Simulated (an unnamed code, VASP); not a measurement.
# Cross-check of MgTe between VASP and the unnamed code, part 2 of 2

One calculation is typed for both programs; each brings its own data sets and cutoff. How far apart do they land?  The cell comes out of the VASP series on this material, whose earlier steps may have relaxed, scaled or displaced it; both programs get it as it stands.

VASP 6.6.1 and the unnamed code.

So far. Step 2 (VASP: band structure, LDA, spin-orbit coupling): The run ends at a pressure of -2.46 GPa.

## Step 4: Comparison

Known differences besides the PAW data sets themselves: spin-orbit coupling enters by fully relativistic files in the unnamed code and inside the spheres in VASP; the two LDA forms differ slightly; the data sets hold 26 valence electrons in the unnamed code (fully relativistic PAW (standard-fr) files) and 8 in VASP; the cutoff is 420 eV in the unnamed code and 400 eV in VASP; the unnamed code makes its cores anew for this functional, VASP keeps those of its LDA data sets. Total energies have different zeros and are not compared.

The two programs side by side:

```
                     quantity  unnamed  VASP  difference
               pressure (GPa)   -2.33  -2.46       +0.13
gap over the path points (eV)   0.066  0.053      +0.013
```

Levels at points of the path, from each program's valence-band top (eV; 6 filled, then empty):

```
k (reciprocal lattice)                                                            unnamed                                                               VASP
     0.000 0.000 0.000      -0.94 -0.94 0.00 0.00 0.00 0.00 1.72 1.72 5.75 5.75 5.75 5.75      -0.90 -0.90 0.00 0.00 0.00 0.00 1.75 1.75 5.68 5.68 5.68 5.68
     0.167 0.000 0.167  -2.10 -2.10 -1.09 -1.09 -0.64 -0.64 3.30 3.30 4.47 4.47 4.95 4.95  -2.08 -2.08 -1.08 -1.08 -0.64 -0.64 3.31 3.31 4.44 4.44 4.93 4.93
     0.333 0.000 0.333  -3.72 -3.72 -1.98 -1.98 -1.54 -1.54 1.09 1.09 3.24 3.24 7.75 7.75  -3.71 -3.71 -1.97 -1.97 -1.55 -1.55 1.08 1.08 3.21 3.21 7.76 7.76
     0.500 0.000 0.500  -4.41 -4.41 -2.32 -2.32 -1.89 -1.89 0.07 0.07 2.81 2.81 9.31 9.31  -4.42 -4.42 -2.31 -2.31 -1.90 -1.90 0.05 0.05 2.78 2.78 9.35 9.35
     0.500 0.083 0.583  -4.32 -4.32 -2.58 -2.58 -2.21 -2.21 0.68 0.68 3.29 3.29 7.99 7.99  -4.32 -4.32 -2.58 -2.58 -2.22 -2.22 0.67 0.67 3.26 3.26 7.95 7.95
     0.500 0.183 0.683  -3.98 -3.98 -3.12 -3.12 -2.83 -2.83 2.20 2.20 4.79 4.79 5.76 5.76  -3.98 -3.98 -3.12 -3.12 -2.84 -2.84 2.19 2.19 4.76 4.76 5.73 5.73
     0.500 0.250 0.750  -3.77 -3.77 -3.35 -3.35 -2.99 -2.99 2.88 2.88 4.93 4.93 6.06 6.06  -3.77 -3.77 -3.37 -3.37 -3.00 -3.00 2.88 2.88 4.91 4.91 6.03 6.03
     0.450 0.300 0.750  -3.91 -3.91 -3.48 -3.48 -2.51 -2.51 2.36 2.36 5.14 5.14 5.64 5.64  -3.91 -3.91 -3.49 -3.49 -2.52 -2.52 2.35 2.35 5.12 5.12 5.60 5.60
     0.408 0.342 0.750  -4.01 -4.01 -3.59 -3.59 -1.93 -1.93 1.64 1.64 4.97 4.97 6.36 6.36  -4.01 -4.01 -3.60 -3.60 -1.93 -1.93 1.62 1.62 4.94 4.94 6.32 6.32
     0.350 0.350 0.700  -4.07 -4.07 -3.67 -3.67 -1.57 -1.57 1.68 1.68 5.59 5.59 6.30 6.30  -4.07 -4.07 -3.68 -3.68 -1.57 -1.57 1.66 1.66 5.57 5.57 6.25 6.25
```

Among the levels compared (up to four filled and three empty ones at each point), filled levels agree within 37 meV and empty ones within 64 meV.

## Step 5: Further runs

An all-electron run, which needs no data sets, serves as referee.

```
                              run  difference in gap over the path points (eV)
                         as above                                        0.013
The unnamed code's all-electron LAPW method                                        0.012
```

The further unnamed-code run took 37 s on 2 threads of Arm Neoverse V1, shared host.

## Step 6: VASP: single point, LDA, spin-orbit coupling

A single point gives forces, pressure and levels at one fixed geometry, so differences don't come from the geometry; what else differs is listed under the comparison.

Input file INCAR:

```
SYSTEM = MgTe
PREC = Accurate
ENCUT = 400
EDIFF = 1E-08
NELM = 100
ISMEAR = 0
SIGMA = 0.02
LREAL = .FALSE.
ALGO = Normal
GGA = CA
LNONCOLLINEAR = .TRUE.
MAGMOM = 0 0 0 0 0 0
NBANDS = 20
GGA_COMPAT = .FALSE.
LASPH = .TRUE.
LSORBIT = .TRUE.
LORBIT = 11
LWAVE = .FALSE.
LCHARG = .FALSE.
KPAR = 4
```

Input file POSCAR:

```
MgTe
1.0
    0.0000000000      2.9723950000      2.9723950000
    2.9723950000      0.0000000000      2.9723950000
    2.9723950000      2.9723950000      0.0000000000
Mg Te
1 1
Direct
    0.0000000000      0.0000000000      0.0000000000
    0.5000000000      0.5000000000      0.5000000000
```

Input file KPOINTS:

```
Automatic mesh
0
Gamma
8 8 8
0 0 0
```

Input file KPOINTS_OPT:

```
points round the band edges
26
Reciprocal
  0.0000000000   0.0000000000   0.0000000000 1
  0.5000000000   0.5000000000   0.0000000000 1
 -0.0000000000  -0.0037845709  -0.0037845709 1
  0.0000000000   0.0037845709   0.0037845709 1
 -0.0037845709   0.0000000000  -0.0037845709 1
  0.0037845709   0.0000000000   0.0037845709 1
 -0.0037845709  -0.0037845709   0.0000000000 1
  0.0037845709   0.0037845709   0.0000000000 1
 -0.0000000000  -0.0141921407  -0.0141921407 1
  0.0000000000   0.0141921407   0.0141921407 1
 -0.0141921407   0.0000000000  -0.0141921407 1
  0.0141921407   0.0000000000   0.0141921407 1
 -0.0141921407  -0.0141921407   0.0000000000 1
  0.0141921407   0.0141921407   0.0000000000 1
  0.5000000000   0.4962154291  -0.0037845709 1
  0.5000000000   0.5037845709   0.0037845709 1
  0.4962154291   0.5000000000  -0.0037845709 1
  0.5037845709   0.5000000000   0.0037845709 1
  0.4962154291   0.4962154291   0.0000000000 1
  0.5037845709   0.5037845709   0.0000000000 1
  0.5000000000   0.4858078593  -0.0141921407 1
  0.5000000000   0.5141921407   0.0141921407 1
  0.4858078593   0.5000000000  -0.0141921407 1
  0.5141921407   0.5000000000   0.0141921407 1
  0.4858078593   0.4858078593   0.0000000000 1
  0.5141921407   0.5141921407   0.0000000000 1
```

The projector-augmented-wave data sets are Mg and Te (LDA family, release 64).

Command:

```
$ mpirun -np 4 vasp_ncl
```

Numbers of over 12 decimals in the logs are rounded to 6 here.

The program printed:

```text
[... set-up lines as in an earlier step ...]
 entering main loop
       N       E                     dE             d eps       ncg     rms          rms(c)
[... 10 cycles as in an earlier step ...]
DAV:  11    -0.740402839189E+01    0.22476E-05   -0.16469E-06  1460   0.931E-03    0.308E-02
DAV:  12    -0.740402593475E+01    0.24571E-05   -0.15591E-06  1320   0.746E-03    0.576E-03
DAV:  13    -0.740402606874E+01   -0.13398E-06   -0.36784E-08  1464   0.120E-03    0.629E-04
DAV:  14    -0.740402608946E+01   -0.20721E-07   -0.16797E-09   812   0.319E-04    0.413E-04
DAV:  15    -0.740402607828E+01    0.11179E-07   -0.56346E-10   736   0.148E-04    0.868E-05
DAV:  16    -0.740402607830E+01   -0.18758E-10   -0.11840E-10   744   0.688E-05
   1 F= -.74040261E+01 E0= -.74040170E+01  d E =-.182168E-04  mag=     0.0000     0.0000     0.0000
 Start KPOINTS_OPT (optional k-point list driver)
k-point batch [1-26\26]
       N       E                     dE             ncg
DAV:   1     0.897498852913E+03   -0.21396E+04     1040
DAV:   2     0.206058958256E+03   -0.69144E+03     1340
DAV:   3     0.165921049653E+03   -0.40138E+02     1416
DAV:   4     0.165359873733E+03   -0.56118E+00     1400
DAV:   5     0.165352049682E+03   -0.78241E-02     1356
DAV:   6     0.165351733753E+03   -0.31593E-03     1380
DAV:   7     0.165351728669E+03   -0.50838E-05     1348
DAV:   8     0.165351728434E+03   -0.23470E-06     1188
DAV:   9     0.165351728427E+03   -0.66258E-08      924
```

OUTCAR, selected parts (step 6):

```text
  Total       -0.8070461     -0.8070461     -0.8070461     -0.0000000      0.0000000      0.0000000
  in kB      -24.6183746    -24.6183746    -24.6183746     -0.0000000      0.0000000      0.0000000
  external PRESSURE =     -24.6183746 kB  Pullay stress =       0.0000000 kB

 POSITION                                       TOTAL-FORCE (eV/Angst)
 -----------------------------------------------------------------------------------
      0.00000      0.00000      0.00000        -0.000000      0.000000     -0.000000
      2.97240      2.97240      2.97240         0.000000     -0.000000      0.000000
 -----------------------------------------------------------------------------------
    total drift:                                0.000000      0.000000      0.000000

  FREE ENERGIE OF THE ION-ELECTRON SYSTEM (eV)
  ---------------------------------------------------
  free  energy   TOTEN  =        -7.4040260783 eV

  energy  without entropy=       -7.4040078615  energy(sigma->0) =       -7.40401697

 magnetization (x)
# of ion       s       p       d       tot
------------------------------------------
    1        0.000   0.000   0.000   0.000
    2       -0.000   0.000   0.000  -0.000
--------------------------------------------------
tot         -0.000   0.000   0.000  -0.000

 magnetization (y)
# of ion       s       p       d       tot
------------------------------------------
    1       -0.000   0.000   0.000  -0.000
    2       -0.000  -0.000   0.000  -0.000
--------------------------------------------------
tot         -0.000  -0.000   0.000  -0.000

 magnetization (z)
# of ion       s       p       d       tot
------------------------------------------
    1        0.000   0.000   0.000   0.000
    2       -0.000   0.000   0.000  -0.000
--------------------------------------------------
tot          0.000   0.000   0.000   0.000

[... 2 parts as in an earlier step ...]

[... 1 further part left out ...]
[key lines of the parts left out:]
E-fermi :   4.7310
```

The run ends at a pressure of -2.46 GPa.

## Step 7: unnamed code: single point, LDA, spin-orbit coupling

The same cell, functional (in two slightly different forms), mesh and smearing now go to the unnamed code, which takes its cutoff from its data sets.

The cell comes out of the VASP series on this material, whose earlier steps may have relaxed, scaled or displaced it; both programs get it as it stands.

Input file input.yaml:

```yaml
crystal:
  lattice:
    - [0.0, 2.972395, 2.972395]
    - [2.972395, 0.0, 2.972395]
    - [2.972395, 2.972395, 0.0]
  atoms:
    - { symbol: Mg, position: [0.0, 0.0, 0.0] }
    - { symbol: Te, position: [0.5, 0.5, 0.5] }
hamiltonian:
  xc: lda
  pseudopotentials: { kind: paw_fr }
magnetization:
  noncollinear: true
  spin_orbit: true
kpoints:
  mp_grid: { grid: [8, 8, 8] }
scf:
  occupations: { method: gaussian, width: 0.02 }
  n_extra_bands: 8
output:
  forces: true
  stress: true
  eigenvalues: true
```

Command:

```
$ dft run input.yaml --threads 2 --pin off --max-ram 4608MiB --backend cpu --events-out ev --progress --plain --runs-dir out
```

The program printed:

```text
[...]
Crystal: 2 atoms, lattice volume = 52.523 Å³
Basis set: ecut = 420 eV, 965 PW (Γ)
Bands: 34, of which v1, the nominal top of the filled ones, is band 26 counted from 1 (25 counted from 0)
Symmetry: 48 space group operations + 48 with time reversal
[...]
k-points: 29 of 512
[...]
k-point 1: bands = [... 22 lower, 7.1278, 7.1278, 7.6254, 7.6254, 10.3661, 10.3661, 13.2650, 13.2650, ... 4 higher]
  k-point 2: bands = [... 22 lower, 6.8507, 6.8507, 7.4271, 7.4271, 10.7800, 10.7800, 12.7881, 12.7881, ... 4 higher]
  k-point 28: bands = [... 22 lower, 4.3654, 4.3654, 4.7324, 4.7324, 10.6032, 10.6032, 12.6546, 12.6546, ... 4 higher]
[key lines of the parts left out:]
SCF converged after 7 iterations
Magnetization: |M| = 0.0000 μB,  M = (+0.0000, +0.0000, +0.0000) μB
Free energy (F): -8733.111266 eV
Fermi energy:    7.751634 eV
P = ⅓ Tr σ = -2.3344 GPa (-23.344 kbar)
```

Wall time 4.1 s (2 threads of Arm Neoverse V1, shared host); peak memory 0.44 GiB; 7.8 s of CPU time.

The run ends at a pressure of -2.33 GPa.

## Step 8: Side by side

Compared:

```
              quantity  unnamed  VASP  difference
        pressure (GPa)   -2.33  -2.46       +0.13
gap on the k mesh (eV)   0.066  0.053      +0.013
```

## Step 9: Outcome

```yaml
difference_in_gap_over_the_path_points_band_structure_lda_spin_orbit_coupling: 0.013 eV
difference_in_gap_on_the_k_mesh_single_point_lda_spin_orbit_coupling: 0.013 eV
```

In words: The difference in gap on the k mesh is 0.013 eV (single point, LDA, spin-orbit coupling), within the 0.08 eV picked in this series as the mark of a large difference. For band structure, LDA, spin-orbit coupling: no further run halves the difference in gap over the path points; only the unnamed code's side was varied. The all-electron run, which needs no data set, lies 0.012 eV from VASP and 5.0e-4 eV from the unnamed code's PAW result, so it sides with the unnamed code. 3 further runs on this material are not shown. How closely two codes agree says nothing of how well the functional describes the real material.

[Lines on the potential files, build, host, timing and source positions are cut from VASP's logs without a mark.]

[Logs are printed without paths, hosts, clocks, repeated set-up lines and the standing remarks that a program may print on its own settings, such as how far it seeks lower states.]

[Hosts, paths, dates, database ids (printed as entryN), source tags and the programs' standing remarks are cut or masked in the printed files.]
